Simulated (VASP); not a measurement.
**TaRu: single point with PBEsol**

Crystal: TaRu.

```
CELL_PARAMETERS angstrom
1.58796 -2.34161 0.00000
1.58796 2.34161 0.00000
0.00000 0.00000 4.16242
ATOMIC_POSITIONS crystal
Ta 0.50000 0.50000 0.50000
Ru 0.00000 0.00000 0.00000
```

This cell differs from its parent crystal: strain -0.0400 x Voigt [1, 0, 0, 0, 0, 0].

```
Program                : VASP 6.6.1
Task                   : single point
Functional             : PBEsol
Potentials or basis    : VASP PAW PBE potentials, release 64 (Ta_pv, Ru_pv)
Cutoff                 : 520 eV
k mesh                 : 18 × 18 × 12
Occupations            : gaussian, width 0.15 eV
Spin                   : no spin polarisation
Dipole correction      : no
Further INCAR settings : ALGO = Fast; EDIFF = 1e-06; NBANDS = 20
```

```json
{
 "Pressure": "1.8 GPa"
}
```

Stress tensor (GPa, compression positive):
```
 4.88  0.00  0.00
 0.00 -3.29  0.00
 0.00  0.00  3.88
```

Levels at points of the mesh, in eV from the Fermi level:
```
           k point  band 9  band 10  band 11  band 12  band 13  band 14  band 15  band 16
(0.00, 0.00, 0.00)   -3.63    -2.79    -2.03    -0.38    -0.22     0.68     2.33     3.24
(0.50, 0.00, 0.00)   -3.30    -2.69    -2.11    -1.63    -0.89     0.22     2.79     3.71
(0.50, 0.50, 0.00)   -5.51    -4.17     0.36     1.08     1.74     3.03     4.08     5.48
(0.00, 0.00, 0.50)   -3.07    -2.11    -1.17    -1.09    -1.06    -0.54    -0.21     2.18
(0.50, 0.00, 0.50)   -3.84    -3.47    -0.06     0.53     0.96     1.45     2.47     4.05
(0.50, 0.50, 0.50)   -3.91    -3.26    -2.09    -1.27     0.40     1.13     1.58     6.66
```

Wall time 5.4 min on 1 thread of Intel(R) Xeon(R) Platinum 8259CL CPU @ 2.50GHz (Skylake/Cascade Lake) (shared host), peak memory 0.47 GiB.

Caveat: the cell differs from its parent crystal (strain -0.0400 x Voigt [1, 0, 0, 0, 0, 0]); the PAW data sets were made with another functional, which shifts forces and pressure a little; spin-orbit coupling is left out, which moves the levels of the heavy elements.
